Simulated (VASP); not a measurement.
RbBr (rock salt): the cohesive energy from VASP (plane waves, PAW) at several levels of theory. Atoms are spin-polarised in a large box without symmetry, with the spin fixed by Hund's rule, and may not be in the lowest state of each functional: in the LDA and PBEsol runs the hole in the Br atom's p shell is spread evenly over the three p orbitals. Spin-orbit coupling is left out; it would lower the open-shell Br atom and so reduce the cohesive energies, by an amount that matters beside the smaller errors below. No zero-point energy is added.

| level | cohesive energy (eV/atom) | error against measurement |
|---|---|---|
| LDA | 3.21 | +4.9 % |
| PBE | 2.83 | -7.4 % |
| PBEsol | 2.97 | -2.8 % |
| PBE-D3(BJ) | 3.02 | -1.4 % |
| r2SCAN | 3.02 | -1.5 % |

Measured: 3.06 eV/atom at 0 K (as given by Klaus Doll et al., Physical review. B, Condensed matter (1998), arXiv:cond-mat/9801031; zero-point energy (Debye) added).

The cell of the LDA run:

```yaml
crystal:
  lattice:
    - [0.00000, 3.33793, 3.33793]
    - [3.33793, 0.00000, 3.33793]
    - [3.33793, 3.33793, 0.00000]
  atoms:
    - { symbol: Rb, position: [0.00000, 0.00000, 0.00000] }
    - { symbol: Br, position: [0.50000, 0.50000, 0.50000] }
```

Only levels that ran to the end are used. Left out are those held back, those with too coarse a band path, GW runs whose mesh misses a band edge, hybrids' fits of cells that aren't cubic and levels without matching references; a question may draw on a part of the rest.
